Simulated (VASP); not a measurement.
# SrTl (P4/mmm) in VASP: further runs

SrTl is run at these levels: PBEsol; tasks: single point.

Program: VASP 6.6.1. These are calculated values, not measurements. Logs are shortened: lines on timing, memory, paths and dates and some standing lists are left out, and cuts for length are marked.

## (1) The cell of the first run

The structure is tetragonal, space group P4/mmm (No. 123). Conventional cell: a = 4.032 Å, b = 4.032 Å, c = 4.561 Å, α = 90.00°, β = 90.00°, γ = 90.00°. Within 4.8 Å of Sr (site symmetry 4/mmm) lie 8 Tl at 3.65 Å and 6 Sr at 4.03 to 4.56 Å. Tl (site symmetry 4/mmm) has 8 Sr at 3.65 Å and 6 Tl at 4.03 to 4.56 Å within 4.8 Å.

## (2) Single point, PBEsol (strain +0.1312 x Voigt [0, 1, 0, 0, 0, 0])

The input, INCAR:

```
SYSTEM = SrTl
PREC = Accurate ; ENCUT = 520
EDIFF = 1E-7 ; ISMEAR = 0
SIGMA = 0.15 ; LREAL = .False.
LASPH = .True. ; NELM = 100
ALGO = Fast ; ISIF = 2
LWAVE = .False. ; LCHARG = .False.
GGA = PS ; NBANDS = 18
```

The input, KPOINTS:

```
Automatic mesh
0
Gamma
  12 12 12
  0 0 0
```

The input, POSCAR:

```
SrTl
1.0
    4.0320000000      0.0000000000      0.0000000000
    0.0000000000      4.5609984000      0.0000000000
    0.0000000000      0.0000000000      4.0320000000
Sr Tl
1 1
Direct
    0.0000000000      0.0000000000      0.0000000000
    0.5000000000      0.5000000000      0.5000000000
```

Potentials or basis: VASP PAW PBE potentials, release 64 (Sr_sv, Tl_d).

Started as:

```bash
cat potpaw_PBE.64/Sr_sv/POTCAR potpaw_PBE.64/Tl_d/POTCAR > POTCAR
mpirun -np 1 vasp_std > vasp.out
```

OUTCAR:

```text
SYSTEM = SrTl
   PREC = Accurate
   ENCUT = 520
   EDIFF = 1E-7
   ISMEAR = 0
   LREAL = .False.
   LASPH = .True.
   NELM = 100
   ISIF = 2
   GGA = PS

 ion  position               nearest neighbor table
   1  0.000  0.000  0.000-   2 3.65   2 3.65   2 3.65   2 3.65   2 3.65   2 3.65   2 3.65   2 3.65

   2  0.500  0.500  0.500-   1 3.65   1 3.65   1 3.65   1 3.65   1 3.65   1 3.65   1 3.65   1 3.65

  LATTYP: Found a simple tetragonal cell.
 ALAT       =     4.0320000000
 C/A-ratio  =     1.1312000000

  Lattice vectors:

 A1 = (  -4.0320000000,   0.0000000000,   0.0000000000)
 A2 = (   0.0000000000,   0.0000000000,   4.0320000000)
 A3 = (   0.0000000000,   4.5609984000,   0.0000000000)

Analysis of symmetry for initial positions (statically):
=====================================================================
 Subroutine PRICEL returns:
 Original cell was already a primitive cell.

 Routine SETGRP: Setting up the symmetry group for a
 simple tetragonal supercell.

 Subroutine GETGRP returns: Found 16 space group operations
 (whereof 16 operations were pure point group operations)
 out of a pool of 16 trial point group operations.

The static configuration has the point symmetry D_4h.

Analysis of symmetry for dynamics (positions and initial velocities):
=====================================================================
 Subroutine PRICEL returns:
 Original cell was already a primitive cell.

 Routine SETGRP: Setting up the symmetry group for a
 simple tetragonal supercell.

 Subroutine GETGRP returns: Found 16 space group operations
 (whereof 16 operations were pure point group operations)
 out of a pool of 16 trial point group operations.

The dynamic configuration has the point symmetry D_4h.

 Subroutine INISYM returns: Found 16 space group operations
 (whereof 16 operations are pure point group operations),
 and found     1 'primitive' translations

----------------------------------------------------------------------------------------

                                     Primitive cell

  volume of cell :      74.1483

  direct lattice vectors                    reciprocal lattice vectors
     4.032000000  0.000000000  0.000000000     0.248015873  0.000000000  0.000000000
     0.000000000  4.560998400  0.000000000     0.000000000  0.219250241  0.000000000
     0.000000000  0.000000000  4.032000000     0.000000000  0.000000000  0.248015873

  length of vectors
     4.032000000  4.560998400  4.032000000     0.248015873  0.219250241  0.248015873

[... 81 lines left out ...]
   LREAL  =      F    real-space projection
   EDIFFG = 0.1E-05   stopping-criterion for IOM
   NSW    =      0    number of steps for IOM
   IBRION =     -1    ionic relax: 0-MD 1-quasi-New 2-CG
   NFREE  =      0    steps in history (QN), initial steepest desc. (CG)
   ISIF   =      2    stress and relaxation
   ISYM   =      2    0-nonsym 1-usesym 2-fastsym
   POTIM  = 0.5000    time-step for ionic-motion
   TEBEG  =    0.0;   TEEND  =   0.0 temperature during run
   PSTRESS=    0.0 pullay stress
   NELECT =      23.0000    total number of electrons
   NUPDOWN=      -1.0000    fix difference up-down
   EMIN   =  10.00;   EMAX   =-10.00  energy-range for DOS
   EFERMI =   0.00;   METHOD = LEGACY
   ISMEAR =     0;   SIGMA  =   0.15  broadening in eV -4-tet -1-fermi 0-gaus
   EFERMI_NEDOS =   21; number of points for ismear=-14 and -15
   IALGO  =     68    algorithm
   IMIX   =      4    mixing-type and parameters
     AMIX     =   0.40;   BMIX     =  1.00
     AMIX_MAG =   1.60;   BMIX_MAG =  1.00
  volume/ion in A,a.u.               =      37.07       250.19
  Fermi-wavevector in a.u.,A,eV,Ry     =   1.108197  2.094189 16.709335  1.228101
  Thomas-Fermi vector in A             =   2.244721
   LORBIT       =      0    0 simple, 1 ext, 2 COOP (PROOUT), +10 PAW based schemes
   GGA     = PS    functional components
   LHFCALC =     F    Hartree Fock is set to
   AEXX    =    0.0000 exact exchange contribution
   IVDW    =     0    specifies the selected vdW correction
   LEPSILON=     F    determine dielectric tensor
   LRPA    =     F    only Hartree local field effects (RPA)
 non-spin polarized calculation
 RMM-DIIS sequential band-by-band and
 Gauss-broadening in eV      SIGMA  =   0.15
  energy-cutoff  :      520.00
  volume of cell :       74.15
 maximum number of plane-waves:      2025
 NGX is ok and might be reduce to    30
   NGX = 15   NGY = 17   NGZ = 15

 number of electron      23.0000006 magnetization

 Free energy of the ion-electron system (eV)
  ---------------------------------------------------
  ext. energy  EPLUGINS =         0.00000000
  ---------------------------------------------------
  free energy    TOTEN  =        -5.29111879 eV

  energy without entropy =       -5.27744064  energy(sigma->0) =       -5.28427971

 E-fermi :   3.5400     XC(G=0):  -8.9342

 val. band max:        3.5129985003   @ k =   0.2500   0.2500   0.1667
 cond. band min:       3.5480198871   @ k =   0.5000   0.0000   0.3333
 fundamental gap:      0.0350213868
 Fermi energy:         3.5400372881

 k-point     1 :       0.0000    0.0000    0.0000
  band No.  band energies     occupation
      1     -32.4951      2.00000
      2     -14.4804      2.00000
      3     -14.4332      2.00000
      4     -14.4332      2.00000
      5      -7.7934      2.00000
      6      -7.7509      2.00000
[... 481 lines left out ...]
      5      -7.7680      2.00000
      6      -7.7075      2.00000
[... 10 lines left out ...]
     17       7.9651      0.00000
     18       9.8688      0.00000

 [... further k-points ...]

------------------------ aborting loop because EDIFF is reached ----------------------------------------

  FORCE on cell =-STRESS in cart. coord.  units (eV):
  Direction    XX          YY          ZZ          XY          YZ          ZX
  --------------------------------------------------------------------------------------
  -------------------------------------------------------------------------------------
  Total       -1.0273195     -1.9740484     -1.0273195     -0.0000000      0.0000000      0.0000000
  in kB      -22.1980664    -42.6547500    -22.1980664     -0.0000000      0.0000000      0.0000000
  external PRESSURE =     -29.0169610 kB  Pullay stress =       0.0000000 kB

 VOLUME and BASIS-vectors are now :
 -----------------------------------------------------------------------------
  energy-cutoff  :      520.00
  volume of cell :       74.15
      direct lattice vectors                 reciprocal lattice vectors
     4.032000000  0.000000000  0.000000000     0.248015873  0.000000000  0.000000000
     0.000000000  4.560998400  0.000000000     0.000000000  0.219250241  0.000000000
     0.000000000  0.000000000  4.032000000     0.000000000  0.000000000  0.248015873

 POSITION                                       TOTAL-FORCE (eV/Angst)
 -----------------------------------------------------------------------------------
      0.00000      0.00000      0.00000         0.000000      0.000000      0.000000
      2.01600      2.28050      2.01600         0.000000      0.000000      0.000000
 -----------------------------------------------------------------------------------
    total drift:                                0.000000      0.000000      0.000000

  FREE ENERGIE OF THE ION-ELECTRON SYSTEM (eV)
  ---------------------------------------------------
  free  energy   TOTEN  =        -5.2911187912 eV

  energy  without entropy=       -5.2774406374  energy(sigma->0) =       -5.28427971
```

stdout:

```text
POSCAR found type information on POSCAR SrTl
[... 60 lines left out ...]
 num prob  num prob  num prob  num prob  num prob WARNING in EDDRMM: call to ZHEGV failed, returncode =   8  4     15
 num prob  num prob  num prob  num prob  num prob  num prob  num prob  num prob  num prob  num prob  num prob  num prob  num prob  num prob  num prob  num prob  num prob  num prob  num prob  num prob  num prob  num prob  num prob  num prob  num prob  num prob  num prob  num prob  num prob  num prob  num prob  num prob  num prob  num prob  num prob  num prob  num prob  num prob  num prob  num prob  num prob  num prob  num prob  num prob  num prob  num prob  num prob WARNING in EDDRMM: call to ZHEGV failed, returncode =   6  3     10
 num prob  num prob  num prob  num prob WARNING in EDDRMM: call to ZHEGV failed, returncode =   6  3      5
 num prob RMM:  19    -0.529111879123E+01    0.10486E-07   -0.28201E-07  5531   0.153E-03
```

It took 6.2 min on 1 thread of Oxide Virtual Turin-like, shared host; peak memory 0.35 GiB.

What came out:

* Free energy: -5.2911 eV
* Pressure: -2.9 GPa
* Band gap on the k mesh: zero (an odd number of electrons rules out a gap without spin polarisation)

Stress tensor (GPa, compression positive):
```
-2.22  0.00  0.00
 0.00 -4.27  0.00
 0.00  0.00 -2.22
```

Caveat: the cell differs from its parent crystal (strain +0.1312 x Voigt [0, 1, 0, 0, 0, 0]); the PAW data sets were made with another functional, which shifts forces and pressure a little; spin-orbit coupling is left out, which moves the levels of the heavy elements.

## (3) Single point, PBEsol (strain +0.1500 x Voigt [0, 1, 0, 0, 0, 0])

The input, INCAR:

```
PREC     = Accurate       # precision mode
ENCUT    = 520            # plane-wave cutoff, eV
EDIFF    = 1E-6           # SCF threshold, eV
ISMEAR   = 0              # smearing method
SIGMA    = 0.15           # smearing width, eV
LREAL    = False          # projectors in reciprocal space
LASPH    = True           # aspherical terms in the spheres
NELM     = 80             # most SCF steps
ALGO     = Fast           # electronic algorithm
ISIF     = 2              # what is computed and relaxed
LWAVE    = False          # write WAVECAR
LCHARG   = False          # write CHGCAR
GGA      = PS             # functional
NBANDS   = 18             # bands
```

The input, KPOINTS:

```
Automatic mesh
0
Gamma
  12 12 12
```

Edit POSCAR of step 2 so:

```diff
@@ -3,3 +3,3 @@
     4.0320000000      0.0000000000      0.0000000000
-    0.0000000000      4.5609984000      0.0000000000
+    0.0000000000      4.6368000000      0.0000000000
     0.0000000000      0.0000000000      4.0320000000
```

Potentials or basis: VASP PAW PBE potentials, release 64 (Sr_sv, Tl_d).

Started as:

```bash
cat potpaw_PBE.64/Sr_sv/POTCAR potpaw_PBE.64/Tl_d/POTCAR > POTCAR
mpirun -np 1 vasp_std > vasp.out
```

OUTCAR:

```text
PREC = Accurate
   ENCUT = 520
   EDIFF = 1E-6
   ISMEAR = 0
   LREAL = False
   LASPH = True
   NELM = 80
   ISIF = 2
   GGA = PS

 ion  position               nearest neighbor table
   1  0.000  0.000  0.000-   2 3.67   2 3.67   2 3.67   2 3.67   2 3.67   2 3.67   2 3.67   2 3.67

   2  0.500  0.500  0.500-   1 3.67   1 3.67   1 3.67   1 3.67   1 3.67   1 3.67   1 3.67   1 3.67

  LATTYP: Found a simple tetragonal cell.
 ALAT       =     4.0320000000
 C/A-ratio  =     1.1500000000

  Lattice vectors:

 A1 = (  -4.0320000000,   0.0000000000,   0.0000000000)
 A2 = (   0.0000000000,   0.0000000000,   4.0320000000)
 A3 = (   0.0000000000,   4.6368000000,   0.0000000000)

Analysis of symmetry for initial positions (statically):
=====================================================================
 Subroutine PRICEL returns:
 Original cell was already a primitive cell.

 Routine SETGRP: Setting up the symmetry group for a
 simple tetragonal supercell.

 Subroutine GETGRP returns: Found 16 space group operations
 (whereof 16 operations were pure point group operations)
 out of a pool of 16 trial point group operations.

The static configuration has the point symmetry D_4h.
[... 162 lines left out ...]

 E-fermi :   3.4440     XC(G=0):  -8.8674

 val. band max:        3.4428202774   @ k =   0.2500   0.2500   0.1667
 cond. band min:       3.4448308872   @ k =   0.3333   0.2500   0.3333
 fundamental gap:      0.0020106098
 Fermi energy:         3.4440114797

 k-point     1 :       0.0000    0.0000    0.0000
  band No.  band energies     occupation
      1     -32.6376      2.00000
      2     -14.6215      2.00000
      3     -14.5721      2.00000
      4     -14.5721      2.00000
      5      -7.8794      2.00000
      6      -7.8343      2.00000
[... 481 lines left out ...]
      5      -7.8546      2.00000
      6      -7.7941      2.00000
[... 10 lines left out ...]
     17       7.8493      0.00000
     18       9.7028      0.00000

 [... further k-points ...]

------------------------ aborting loop because EDIFF is reached ----------------------------------------

  FORCE on cell =-STRESS in cart. coord.  units (eV):
  Direction    XX          YY          ZZ          XY          YZ          ZX
  --------------------------------------------------------------------------------------
  -------------------------------------------------------------------------------------
  Total       -1.1141676     -2.2004131     -1.1141676      0.0000000     -0.0000000      0.0000000
  in kB      -23.6810896    -46.7687098    -23.6810896      0.0000000     -0.0000000      0.0000000
  external PRESSURE =     -31.3769630 kB  Pullay stress =       0.0000000 kB

 VOLUME and BASIS-vectors are now :
 -----------------------------------------------------------------------------
  energy-cutoff  :      520.00
  volume of cell :       75.38
      direct lattice vectors                 reciprocal lattice vectors
     4.032000000  0.000000000  0.000000000     0.248015873  0.000000000  0.000000000
     0.000000000  4.636800000  0.000000000     0.000000000  0.215665977  0.000000000
     0.000000000  0.000000000  4.032000000     0.000000000  0.000000000  0.248015873

 POSITION                                       TOTAL-FORCE (eV/Angst)
 -----------------------------------------------------------------------------------
      0.00000      0.00000      0.00000         0.000000      0.000000      0.000000
      2.01600      2.31840      2.01600         0.000000      0.000000      0.000000
 -----------------------------------------------------------------------------------
    total drift:                                0.000000      0.000000      0.000000

  FREE ENERGIE OF THE ION-ELECTRON SYSTEM (eV)
  ---------------------------------------------------
  free  energy   TOTEN  =        -5.2569722608 eV

  energy  without entropy=       -5.2424270113  energy(sigma->0) =       -5.24969964
```

OSZICAR:

```text
N       E                     dE             d eps       ncg     rms          rms(c)
DAV:   1     0.108800431569E+03    0.10880E+03   -0.11426E+04  7056   0.114E+03
DAV:   2    -0.161408234592E+01   -0.11041E+03   -0.10865E+03  8016   0.247E+02
DAV:   3    -0.524956063080E+01   -0.36355E+01   -0.36123E+01 11496   0.348E+01
DAV:   4    -0.531556375818E+01   -0.66003E-01   -0.65854E-01  8824   0.369E+00
DAV:   5    -0.531681967889E+01   -0.12559E-02   -0.12556E-02  9720   0.469E-01    0.141E+01
RMM:   6    -0.526763190407E+01    0.49188E-01   -0.10230E-01  7463   0.228E+00    0.799E+00
RMM:   7    -0.525746101061E+01    0.10171E-01   -0.78497E-02  8087   0.239E+00    0.632E-01
RMM:   8    -0.525661018661E+01    0.85082E-03   -0.17799E-02  9300   0.836E-01    0.125E-01
RMM:   9    -0.525685724841E+01   -0.24706E-03   -0.26991E-03 10509   0.223E-01    0.863E-02
RMM:  10    -0.525694927124E+01   -0.92023E-04   -0.65936E-04 11833   0.922E-02    0.486E-02
RMM:  11    -0.525696064507E+01   -0.11374E-04   -0.14542E-04 10630   0.545E-02    0.114E-02
RMM:  12    -0.525696811724E+01   -0.74722E-05   -0.65846E-05 10288   0.269E-02    0.772E-03
RMM:  13    -0.525697048317E+01   -0.23659E-05   -0.19401E-05  9282   0.171E-02    0.279E-03
RMM:  14    -0.525697166590E+01   -0.11827E-05   -0.10368E-05  8129   0.999E-03    0.248E-03
RMM:  15    -0.525697226080E+01   -0.59490E-06   -0.42928E-06  6804   0.674E-03
   1 F= -.52569723E+01 E0= -.52496996E+01  d E =-.145452E-01
```

Wall time 4.6 min (1 thread of Oxide Virtual Turin-like, shared host); peak memory 0.36 GiB.

Results:

| Quantity | Value |
| --- | --- |
| Free energy | -5.2570 eV |
| Pressure | -3.1 GPa |
| Band gap on the k mesh | zero (an odd number of electrons rules out a gap without spin polarisation) |

Levels at points of the mesh, in eV from the Fermi level:
```csv
k point,band 7,band 8,band 9,band 10,band 11,band 12,band 13,band 14,band 15,band 16
"(0.00, 0.00, 0.00)",-11.22,-11.22,-11.19,-7.46,0.82,1.27,1.32,3.22,3.22,3.43
"(0.50, 0.00, 0.00)",-11.23,-11.21,-11.16,-6.07,-2.62,0.61,1.64,2.21,4.47,4.56
"(0.00, 0.50, 0.00)",-11.22,-11.22,-11.19,-6.60,-2.92,1.43,2.04,2.04,4.12,4.99
"(0.50, 0.50, 0.00)",-11.24,-11.23,-11.13,-5.94,-1.09,-0.70,0.55,3.49,3.96,4.18
"(0.50, 0.00, 0.50)",-11.28,-11.20,-11.09,-5.41,-0.59,-0.59,1.24,2.84,2.84,2.96
"(0.50, 0.50, 0.50)",-11.27,-11.14,-11.09,-4.76,-1.13,-1.13,-1.10,3.75,3.76,3.76
```

Caveat: the cell differs from its parent crystal (strain +0.1500 x Voigt [0, 1, 0, 0, 0, 0]); the cell stands under tension; the PAW data sets were made with another functional, which shifts forces and pressure a little; spin-orbit coupling is left out, which moves the levels of the heavy elements.

The gap in the log of VASP goes by the Fermi energy; the results here count the filled bands.